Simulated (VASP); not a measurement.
# MnRu (P-6m2) in VASP: notebook

The runs below take MnRu through single point, with PBEsol.

Program: VASP 6.6.1. These are calculated values, not measurements. Logs are shortened: lines on timing, memory, paths and dates and some standing lists are left out, and cuts for length are marked.

## 1. The cell of the first run

Symmetry: P-6m2, No. 187, hexagonal system. Conventional cell: a = 2.625 Å, b = 2.625 Å, c = 4.066 Å, α = 90.00°, β = 90.00°, γ = 120.00°. Within 3.3 Å of Mn (site symmetry -6m2) lie 6 Ru at 2.54 Å and 6 Mn at 2.63 Å. Ru (site symmetry -6m2) has 6 Mn at 2.54 Å and 6 Ru at 2.63 Å within 3.3 Å.

## 2. Single point, PBEsol

INCAR reads:

```
PREC = Accurate ; ENCUT = 520
EDIFF = 1E-6 ; ISMEAR = -1
SIGMA = 0.05 ; LREAL = F
LASPH = T ; NELM = 60
ALGO = Normal ; ISIF = 2
LWAVE = F ; LCHARG = F
GGA = PS ; NBANDS = 20
```

KPOINTS reads:

```
Automatic mesh
0
Gamma
  13 13 7
```

POSCAR reads:

```
MnRu
1.0
    2.6252191426      0.0000000000      0.0000000000
   -1.3126095713      2.2735064680      0.0000000000
    0.0000000000      0.0000000000      4.0655071500
Mn Ru
1 1
Direct
    0.6666666667      0.3333333333      0.5000000000
    0.3333333333      0.6666666667      0.0000000000
```

Potentials or basis: VASP PAW PBE potentials, release 64 (Mn_pv, Ru_pv).

Launch:

```bash
$ cat potpaw_PBE.64/Mn_pv/POTCAR potpaw_PBE.64/Ru_pv/POTCAR > POTCAR
$ mpirun -np 1 vasp_std > vasp.out
```

OUTCAR:

```text
PREC = Accurate
   ENCUT = 520
   EDIFF = 1E-6
   ISMEAR = -1
   LREAL = F
   LASPH = T
   NELM = 60
   ISIF = 2
   GGA = PS

 ion  position               nearest neighbor table
   1  0.667  0.333  0.500-   2 2.54   2 2.54   2 2.54   2 2.54   2 2.54   2 2.54
   2  0.333  0.667  0.000-   1 2.54   1 2.54   1 2.54   1 2.54   1 2.54   1 2.54

  LATTYP: Found a hexagonal cell.
 ALAT       =     2.6252191426
 C/A-ratio  =     1.5486353440

  Lattice vectors:

 A1 = (   2.6252191426,   0.0000000000,   0.0000000000)
 A2 = (  -1.3126095713,   2.2735064680,   0.0000000000)
 A3 = (   0.0000000000,   0.0000000000,   4.0655071500)

Analysis of symmetry for initial positions (statically):
=====================================================================
 Subroutine PRICEL returns:
 Original cell was already a primitive cell.

 Routine SETGRP: Setting up the symmetry group for a
 hexagonal supercell.

 Subroutine GETGRP returns: Found 12 space group operations
 (whereof 12 operations were pure point group operations)
 out of a pool of 24 trial point group operations.

The static configuration has the point symmetry D_3h.

Analysis of symmetry for dynamics (positions and initial velocities):
=====================================================================
 Subroutine PRICEL returns:
 Original cell was already a primitive cell.

 Routine SETGRP: Setting up the symmetry group for a
 hexagonal supercell.

 Subroutine GETGRP returns: Found 12 space group operations
 (whereof 12 operations were pure point group operations)
 out of a pool of 24 trial point group operations.

The dynamic configuration has the point symmetry D_3h.

 Subroutine INISYM returns: Found 12 space group operations
 (whereof 12 operations are pure point group operations),
 and found     1 'primitive' translations

----------------------------------------------------------------------------------------

                                     Primitive cell

  volume of cell :      24.2648

  direct lattice vectors                    reciprocal lattice vectors
     2.625219143  0.000000000  0.000000000     0.380920581  0.219924600  0.000000000
    -1.312609571  2.273506468  0.000000000     0.000000000  0.439849199  0.000000000
     0.000000000  0.000000000  4.065507150     0.000000000  0.000000000  0.245971773

  length of vectors
     2.625219143  2.625219143  4.065507150     0.439849199  0.439849199  0.245971773

  position of ions in fractional coordinates (direct lattice)
     0.666666667  0.333333333  0.500000000
     0.333333333  0.666666667  0.000000000

  ion indices of the primitive-cell ions
   primitive index   ion index
                 1           1
                 2           2

----------------------------------------------------------------------------------------

 KPOINTS: Automatic mesh

Automatic generation of k-mesh.
 Grid dimensions read from file:
 generate k-points for:   13   13    7

 Generating k-lattice:

  Cartesian coordinates                     Fractional coordinates (reciprocal lattice)
     0.029301583  0.016917277  0.000000000     0.076923077  0.000000000  0.000000000
     0.000000000  0.033834554  0.000000000     0.000000000  0.076923077  0.000000000
     0.000000000  0.000000000  0.035138825     0.000000000  0.000000000  0.142857143

  Length of vectors
     0.033834554  0.033834554  0.035138825

  Shift w.r.t. Gamma in fractional coordinates (k-lattice)
     0.000000000  0.000000000  0.000000000

 Subroutine IBZKPT returns following result:
 ===========================================

 Found     84 irreducible k-points:

 Following reciprocal coordinates:
            Coordinates               Weight
  0.000000  0.000000  0.000000      1.000000
  0.076923  0.000000  0.000000      6.000000
  0.153846 -0.000000  0.000000      6.000000
  0.230769 -0.000000  0.000000      6.000000
  0.307692 -0.000000  0.000000      6.000000
  0.384615 -0.000000  0.000000      6.000000
[... 16 lines left out ...]
  0.076923  0.000000  0.142857     12.000000
  0.153846 -0.000000  0.142857     12.000000
 [... further k-points ...]
   k-points           NKPTS =     84   k-points in BZ     NKDIM =     84   number of bands    NBANDS=     20
   number of dos      NEDOS =    301   number of ions     NIONS =      2
   total plane-waves  NPLWV =  12000
   dimension x,y,z NGX =    20 NGY =   20 NGZ =   30
   dimension x,y,z NGXF=    40 NGYF=   40 NGZF=   60
   ions per type =               1   1
   NGX,Y,Z   is equivalent  to a cutoff of  12.67, 12.67, 12.27 a.u.
   NGXF,Y,Z  is equivalent  to a cutoff of  25.33, 25.33, 24.54 a.u.
 SYSTEM =  unknown system
   PREC   = accura    normal or accurate (medium, high low for compatibility)
   ISTART =      0    job   : 0-new  1-cont  2-samecut
   ICHARG =      2    charge: 1-file 2-atom 10-const
   ISPIN  =      1    spin polarized calculation?
   LNONCOLLINEAR =      F non collinear calculations
   LSORBIT =      F    spin-orbit coupling
   LASPH  =      T    aspherical Exc in radial PAW
   ENCUT  =  520.0 eV  38.22 Ry    6.18 a.u.   4.88  4.88  7.56*2*pi/ulx,y,z
   NELM   =     60;   NELMIN=  2; NELMDL= -5     # of ELM steps
   EDIFF  = 0.1E-05   stopping-criterion for ELM
   LREAL  =      F    real-space projection
   EDIFFG = 0.1E-04   stopping-criterion for IOM
   NSW    =      0    number of steps for IOM
   IBRION =     -1    ionic relax: 0-MD 1-quasi-New 2-CG
   NFREE  =      0    steps in history (QN), initial steepest desc. (CG)
   ISIF   =      2    stress and relaxation
   ISYM   =      2    0-nonsym 1-usesym 2-fastsym
   POTIM  = 0.5000    time-step for ionic-motion
   TEBEG  =    0.0;   TEEND  =   0.0 temperature during run
   PSTRESS=    0.0 pullay stress
   NELECT =      27.0000    total number of electrons
   NUPDOWN=      -1.0000    fix difference up-down
   EMIN   =  10.00;   EMAX   =-10.00  energy-range for DOS
   EFERMI =   0.00;   METHOD = LEGACY
   ISMEAR =    -1;   SIGMA  =   0.05  broadening in eV -4-tet -1-fermi 0-gaus
   EFERMI_NEDOS =   21; number of points for ismear=-14 and -15
   IALGO  =     38    algorithm
   IMIX   =      4    mixing-type and parameters
     AMIX     =   0.40;   BMIX     =  1.00
     AMIX_MAG =   1.60;   BMIX_MAG =  1.00
  volume/ion in A,a.u.               =      12.13        81.87
  Fermi-wavevector in a.u.,A,eV,Ry     =   1.696435  3.205798 39.156100  2.877892
  Thomas-Fermi vector in A             =   2.777298
   LORBIT       =      0    0 simple, 1 ext, 2 COOP (PROOUT), +10 PAW based schemes
   GGA     = PS    functional components
   LHFCALC =     F    Hartree Fock is set to
   AEXX    =    0.0000 exact exchange contribution
   IVDW    =     0    specifies the selected vdW correction
   LEPSILON=     F    determine dielectric tensor
   LRPA    =     F    only Hartree local field effects (RPA)
 non-spin polarized calculation
  energy-cutoff  :      520.00
  volume of cell :       24.26
 maximum number of plane-waves:       679
 NGX is ok and might be reduce to    20
   NGX =  9   NGY =  9   NGZ = 15

 number of electron      27.0000017 magnetization

 Free energy of the ion-electron system (eV)
  ---------------------------------------------------
  ext. energy  EPLUGINS =         0.00000000
  ---------------------------------------------------
  free energy    TOTEN  =       -19.83720083 eV

  energy without entropy =      -19.82135976  energy(sigma->0) =      -19.82928030

 E-fermi :  11.6462     XC(G=0): -14.2413

 val. band max:       11.6274367967   @ k =   0.0769   0.0000   0.1429
 cond. band min:      11.6859725556   @ k =   0.4615  -0.0000   0.4286
 fundamental gap:      0.0585357589
 Fermi energy:        11.6462484107

 k-point     1 :       0.0000    0.0000    0.0000
  band No.  band energies     occupation
      1     -36.2529      2.00000
      2     -35.9627      2.00000
      3     -35.9627      2.00000
      4     -31.1905      2.00000
      5     -30.7292      2.00000
      6     -30.7292      2.00000
[... 12 lines left out ...]
     19      21.9638      0.00000
     20      22.0956      0.00000

 k-point     2 :       0.0769    0.0000    0.0000
  band No.  band energies     occupation
      1     -36.2481      2.00000
      2     -35.9821      2.00000
      3     -35.9674      2.00000
      4     -31.1850      2.00000
      5     -30.7888      2.00000
      6     -30.7427      2.00000
[... 12 lines left out ...]
     19      21.9518      0.00000
     20      22.0860      0.00000

 k-point     3 :       0.1538   -0.0000    0.0000
  band No.  band energies     occupation
      1     -36.2347      2.00000
      2     -36.0356      2.00000
      3     -35.9803      2.00000
      4     -31.1698      2.00000
      5     -30.9525      2.00000
      6     -30.7802      2.00000
[... 12 lines left out ...]
     19      21.9098      0.00000
     20      22.0669      0.00000

 k-point     4 :       0.2308   -0.0000    0.0000
  band No.  band energies     occupation
      1     -36.2158      2.00000
      2     -36.1106      2.00000
      3     -35.9986      2.00000
      4     -31.1787      2.00000
      5     -31.1483      2.00000
      6     -30.8326      2.00000
[... 12 lines left out ...]
     19      21.8318      0.00000
     20      22.0515      0.00000

 k-point     5 :       0.3077   -0.0000    0.0000
  band No.  band energies     occupation
      1     -36.1958      2.00000
      2     -36.1896      2.00000
      3     -36.0179      2.00000
      4     -31.4133      2.00000
      5     -31.1251      2.00000
      6     -30.8878      2.00000
[... 12 lines left out ...]
     19      21.5873      0.00000
     20      22.0365      0.00000
[... 353 lines left out ...]
      6     -31.0815      2.00000
[... 12 lines left out ...]
     19      19.4939      0.00000
     20      22.0340      0.00000

 k-point    22 :       0.0000    0.0000    0.1429
  band No.  band energies     occupation
      1     -36.2453      2.00000
      2     -35.9626      2.00000
      3     -35.9626      2.00000
      4     -31.2029      2.00000
      5     -30.7294      2.00000
      6     -30.7294      2.00000
[... 12 lines left out ...]
     19      22.0297      0.00000
     20      22.9698      0.00000

 k-point    23 :       0.0769    0.0000    0.1429
  band No.  band energies     occupation
      1     -36.2410      2.00000
      2     -35.9821      2.00000
      3     -35.9672      2.00000
      4     -31.1967      2.00000
      5     -30.7888      2.00000
      6     -30.7430      2.00000
[... 12 lines left out ...]
     19      22.0298      0.00000
     20      22.9956      0.00000

 k-point    24 :       0.1538   -0.0000    0.1429
  band No.  band energies     occupation
      1     -36.2292      2.00000
      2     -36.0359      2.00000
      3     -35.9801      2.00000
      4     -31.1793      2.00000
      5     -30.9516      2.00000
      6     -30.7806      2.00000
[... 12 lines left out ...]
     19      22.0302      0.00000
     20      23.0792      0.00000

 [... further k-points ...]

------------------------ aborting loop because EDIFF is reached ----------------------------------------

  FORCE on cell =-STRESS in cart. coord.  units (eV):
  Direction    XX          YY          ZZ          XY          YZ          ZX
  --------------------------------------------------------------------------------------
  -------------------------------------------------------------------------------------
  Total       -0.7358787     -0.7358787     -0.5520990      0.0000000      0.0000000      0.0000000
  in kB      -48.5892662    -48.5892662    -36.4544894      0.0000000      0.0000000      0.0000000
  external PRESSURE =     -44.5443406 kB  Pullay stress =       0.0000000 kB

 VOLUME and BASIS-vectors are now :
 -----------------------------------------------------------------------------
  energy-cutoff  :      520.00
  volume of cell :       24.26
      direct lattice vectors                 reciprocal lattice vectors
     2.625219143  0.000000000  0.000000000     0.380920581  0.219924600  0.000000000
    -1.312609571  2.273506468  0.000000000     0.000000000  0.439849199  0.000000000
     0.000000000  0.000000000  4.065507150     0.000000000  0.000000000  0.245971773

 POSITION                                       TOTAL-FORCE (eV/Angst)
 -----------------------------------------------------------------------------------
      1.31261      0.75784      2.03275        -0.000000      0.000000      0.000000
     -0.00000      1.51567      0.00000         0.000000     -0.000000      0.000000
 -----------------------------------------------------------------------------------
    total drift:                               -0.000001      0.000000      0.000000

  FREE ENERGIE OF THE ION-ELECTRON SYSTEM (eV)
  ---------------------------------------------------
  free  energy   TOTEN  =       -19.8372008333 eV

  energy  without entropy=      -19.8213597608  energy(sigma->0) =      -19.82928030
```

It took 48 s on 1 thread of Intel Xeon 8259CL, shared host; peak memory 0.13 GiB.

What came out:

| Quantity | Value |
| --- | --- |
| Free energy | -19.8372 eV |
| Pressure | -4.5 GPa |
| Band gap on the k mesh | zero (an odd number of electrons rules out a gap without spin polarisation) |

Caveat: the cell stands under tension; the PAW data sets were made with another functional, which shifts forces and pressure a little; the run has no spin polarisation. Spin polarisation is off, so any magnetic state and its effect on volume and gap are missing.

## 3. Single point, PBEsol, collinear spin, zero start

INCAR reads:

```
SYSTEM = MnRu
PREC = Accurate
ENCUT = 520
EDIFF = 1E-6
ISMEAR = -1
SIGMA = 0.05
LREAL = .False.
LASPH = .True.
NELM = 150
ALGO = Normal
ISIF = 2
LWAVE = .False.
LCHARG = .False.
ISPIN = 2
MAGMOM = 0 0
LORBIT = 11
NUPDOWN = 0.0
LMAXMIX = 4
GGA = PS
NBANDS = 24
```

KPOINTS reads:

```
Automatic mesh
0
Gamma
  13 13 7
  0 0 0
```

POSCAR is that of step 2.

Potentials or basis: VASP PAW PBE potentials, release 64 (Mn_pv, Ru_pv).

Launch:

```bash
$ cat potpaw_PBE.64/Mn_pv/POTCAR potpaw_PBE.64/Ru_pv/POTCAR > POTCAR
$ mpirun -np 1 vasp_std > vasp.out
```

It took 2.2 min on 1 thread of Intel Xeon 8259CL, shared host; peak memory 0.17 GiB.

It converged, with:

```yaml
Free_energy: -19.8372 eV
Pressure: -4.4 GPa
Net_moment: 0.00 μB per cell
Valence_electrons_inside_the_program's_atomic_spheres: Mn 11.88; Ru 12.80
```

Stress tensor (GPa, compression positive):
```
-4.84  0.00  0.00
 0.00 -4.84  0.00
 0.00  0.00 -3.62
```

Caveat: the cell stands under tension; the PAW data sets were made with another functional, which shifts forces and pressure a little; the total moment is fixed, so each spin has its own Fermi level.

## 4. Single point, PBEsol, collinear spin, zero start

INCAR reads:

```
  ALGO = Normal
  EDIFF = 1E-6
  ENCUT = 520
  GGA = PS
  ISIF = 2
  ISMEAR = -1
  ISPIN = 2
  LASPH = T
  LCHARG = T
  LELF = T
  LMAXMIX = 4
  LORBIT = 11
  LREAL = F
  LVHAR = T
  LWAVE = F
  MAGMOM = 0 0
  NBANDS = 24
  NELM = 150
  NUPDOWN = 0.0
  PREC = Accurate
  SIGMA = 0.05
```

KPOINTS reads:

```
k-points
0
Gamma
  13 13 7
```

POSCAR is that of step 3.

Launch:

```bash
$ cat potpaw_PBE.64/Mn_pv/POTCAR potpaw_PBE.64/Ru_pv/POTCAR > POTCAR
$ mpirun -np 1 vasp_std > vasp.out
```

Wall time 2.4 min (1 thread of Intel Xeon 8259CL, shared host); peak memory 0.17 GiB.

Results (log left out):

| Item | Value |
| --- | --- |
| Free energy | -19.8372 eV |
| Pressure | -4.4 GPa |
| Net moment | 0.00 μB per cell |
| Valence electrons inside the program's atomic spheres | Mn 11.88; Ru 12.80 |

Stress tensor (GPa, compression positive):
```
-4.84  0.00  0.00
 0.00 -4.84  0.00
 0.00  0.00 -3.62
```

Caveat: the cell stands under tension; the PAW data sets were made with another functional, which shifts forces and pressure a little; the total moment is fixed, so each spin has its own Fermi level.

(Continued in part 2 of 2.)

The gap in the log of VASP goes by the Fermi energy; the results here count the filled bands.